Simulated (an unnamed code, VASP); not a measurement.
# SiS2 (SiS2 monolayer (from P2_1/c)) in two plane-wave programs, part 2 of 2

One calculation is typed for both programs; each brings its own data sets. How far apart do they land? Of the first pair: The structure shown is the start of the unnamed-code relaxation below; VASP solves that cell, so the two are compared at the walk's first step.

VASP 6.6.1 and the unnamed code.

So far: The starting structure; the unnamed code: relaxation, PBE; VASP: single point, PBE, start cell, pair 1.

### Step 4. Differences

Known differences besides the potentials themselves: the unnamed code cuts the interaction across the vacuum, VASP repeats the sheet with a dipole correction (LDIPOL); the cutoff is 420 eV in the unnamed code and 400 eV in VASP. Total energies have different zeros and are not compared.

Forces on 7 of the 12 atoms, those with the largest forces and the largest differences (eV/Å; atoms numbered as in POSCAR):

```csv
atom,"unnamed code x, y, z","VASP x, y, z"
S5,"0.041, -0.164, -0.323","0.037, -0.143, -0.283"
S6,"0.041, 0.164, -0.323","0.037, 0.143, -0.283"
S8,"-0.090, -0.186, -0.226","-0.078, -0.164, -0.204"
S9,"-0.041, -0.164, 0.323","-0.037, -0.143, 0.283"
S10,"-0.041, 0.164, 0.323","-0.037, 0.143, 0.283"
S11,"0.090, 0.186, 0.226","0.078, 0.164, 0.204"
S12,"0.090, -0.186, 0.226","0.078, -0.164, 0.204"
```

The forces differ by 19 meV/Å r.m.s., which is 13.6 % of the r.m.s. force of 0.140 eV/Å (both taken over all components). Where the cell holds vacuum, a pressure given here is an average over it and none of the material.

### Step 5. The unnamed code: relaxation, PBE

This run makes the geometry at which the two programs are then compared.

The structure compared here is the end of the unnamed-code relaxation.

This is the run of step 2 again, met here at its other cell.

### Step 6. VASP: single point, PBE, relaxed cell, pair 2

The same cell, functional, mesh and smearing now go to VASP, with its own data sets.

Contents of INCAR:

```
SYSTEM = SiS2
PREC = Accurate
ENCUT = 400
EDIFF = 1E-06
NELM = 120
ISMEAR = -1
SIGMA = 0.02
LREAL = .FALSE.
ALGO = Normal
GGA = PE
NBANDS = 44
LORBIT = 11
LWAVE = .FALSE.
LCHARG = .FALSE.
ISIF = 2
LDIPOL = .TRUE.
IDIPOL = 3
DIPOL = 0.5 0.5 0.453
LVHAR = .TRUE.
LASPH = .TRUE.
GGA_COMPAT = .FALSE.
EFERMI = MIDGAP
NELMDL = -8
KPAR = 2
```

Contents of POSCAR:

```
SiS2
1.0
    5.9373726775      0.0000000000      0.0000000000
    0.0000000000      8.1050411338      0.0000000000
    0.0000000000      0.0000000000     29.8383533057
Si S
4 8
Direct
    0.0052264347      0.0001288186      0.4282475862
    0.5052264347      0.2289330814      0.4282475862
    0.6579536653      0.5001288186      0.4772707152
    0.1579536653      0.7289330814      0.4772707152
    0.1241868369      0.7623692518      0.4061445456
    0.6241868369      0.4666926482      0.4061445456
    0.1683724497      0.2143541825      0.4013706238
    0.6683724497      0.0147077175      0.4013706238
    0.5389932631      0.2623692518      0.4993737558
    0.0389932631      0.9666926482      0.4993737558
    0.4948076503      0.7143541825      0.5041476775
    0.9948076503      0.5147077175      0.5041476775
```

Contents of KPOINTS:

```
Automatic mesh
0
Gamma
6 4 1
0 0 0
```

PAW data sets: Si and S (PBE family, release 64).

Launch:

```bash
mpirun -np 2 vasp_std
```

Numbers of over 12 decimals in the logs are rounded to 6 here.

The log of the run:

```text
[... set-up lines as in an earlier step ...]
 entering main loop
       N       E                     dE             d eps       ncg     rms          rms(c)
DAV:   1     0.492065342665E+03    0.49207E+03   -0.16547E+04  1136   0.799E+02
DAV:   2     0.425997355152E+02   -0.44947E+03   -0.43153E+03  1648   0.173E+02
DAV:   3    -0.592887448062E+02   -0.10189E+03   -0.10120E+03  1288   0.889E+01
DAV:   4    -0.642456985647E+02   -0.49570E+01   -0.49212E+01  1376   0.254E+01
[...]
DAV:  27    -0.626280925014E+02   -0.30293E-05   -0.57057E-08   928   0.622E-04    0.128E-03
DAV:  28    -0.626280949299E+02   -0.24285E-05   -0.44852E-08   868   0.442E-04    0.498E-04
DAV:  29    -0.626280957147E+02   -0.78476E-06   -0.12129E-08   904   0.306E-04
   1 F= -.62628096E+02 E0= -.62628096E+02  d E =0.000000E+00
```

OUTCAR, selected parts (step 6):

```text
  Total       -0.2934793     -0.3873263     -0.4237009      0.0000000      0.0000000     -0.0578615
  in kB       -0.3274641     -0.4321785     -0.4727653      0.0000000      0.0000000     -0.0645618
  external PRESSURE =      -0.4108026 kB  Pullay stress =       0.0000000 kB

 POSITION                                       TOTAL-FORCE (eV/Angst)
 -----------------------------------------------------------------------------------
      0.03103      0.00104     12.77820         0.001079     -0.005135      0.004565
      2.99972      1.85551     12.77820         0.001079      0.005135      0.004565
      3.90652      4.05356     14.24097        -0.001079     -0.005135     -0.004565
      0.93783      5.90803     14.24097        -0.001079      0.005135     -0.004565
      0.73734      6.17903     12.11868        -0.000773      0.020867      0.037078
      3.70603      3.78256     12.11868        -0.000773     -0.020867      0.037078
      0.99969      1.73735     11.97624         0.009268     -0.021537      0.019510
      3.96838      0.11921     11.97624         0.009268      0.021537      0.019510
      3.20020      2.12651     14.90049         0.000773      0.020867     -0.037078
      0.23152      7.83508     14.90049         0.000773     -0.020867     -0.037078
      2.93786      5.78987     15.04294        -0.009268     -0.021537     -0.019510
      5.90654      4.17173     15.04294        -0.009268      0.021537     -0.019510
 -----------------------------------------------------------------------------------
    total drift:                               -0.000002      0.000015      0.000039

  FREE ENERGIE OF THE ION-ELECTRON SYSTEM (eV)
  ---------------------------------------------------
  free  energy   TOTEN  =       -62.6280957147 eV

  energy  without entropy=      -62.6280957147  energy(sigma->0) =      -62.62809571

[... 1 part as in an earlier step ...]

[... 2 further parts left out ...]
[key lines of the parts left out:]
E-fermi :  -3.1381
```

### Step 7. Comparison

Both answers:

```csv
quantity,unnamed code,VASP,difference
gap on the k mesh (eV),3.496,3.519,-0.023
```

The largest component of a force difference here is 38 meV/Å. A gap on the mesh is an upper bound, since the band edges may lie between its points. Where the cell holds vacuum, a pressure given here is an average over it and none of the material.

### Step 8. Summary of results

```
r.m.s. force difference (single point, PBE, start cell, pair 1)   : 19 meV/Å
r.m.s. force difference (single point, PBE, relaxed cell, pair 2) : 18 meV/Å
```

What this shows: The r.m.s. force difference is 19 meV/Å (single point, PBE, start cell, pair 1), beyond the 12 meV/Å picked in this series as the mark of a large difference. What causes the difference of the single point, PBE, start cell, pair 1 pair stays open here. What causes the difference of the single point, PBE, relaxed cell, pair 2 pair stays open here. Such differences can come from data sets, numerical settings and the points named under the comparisons, not from the functional's error against experiment.

[Lines on the potential files, build, host, timing and source positions are cut from VASP's logs without a mark.]

[Logs are printed without paths, hosts, clocks, repeated set-up lines and the standing remarks that a program may print on its own settings, such as how far it seeks lower states.]

[Hosts, paths, dates, database ids (printed as entryN), source tags and the programs' standing remarks are cut or masked in the printed files.]

[VASP runs that did not converge can be left out without a line of their own.]
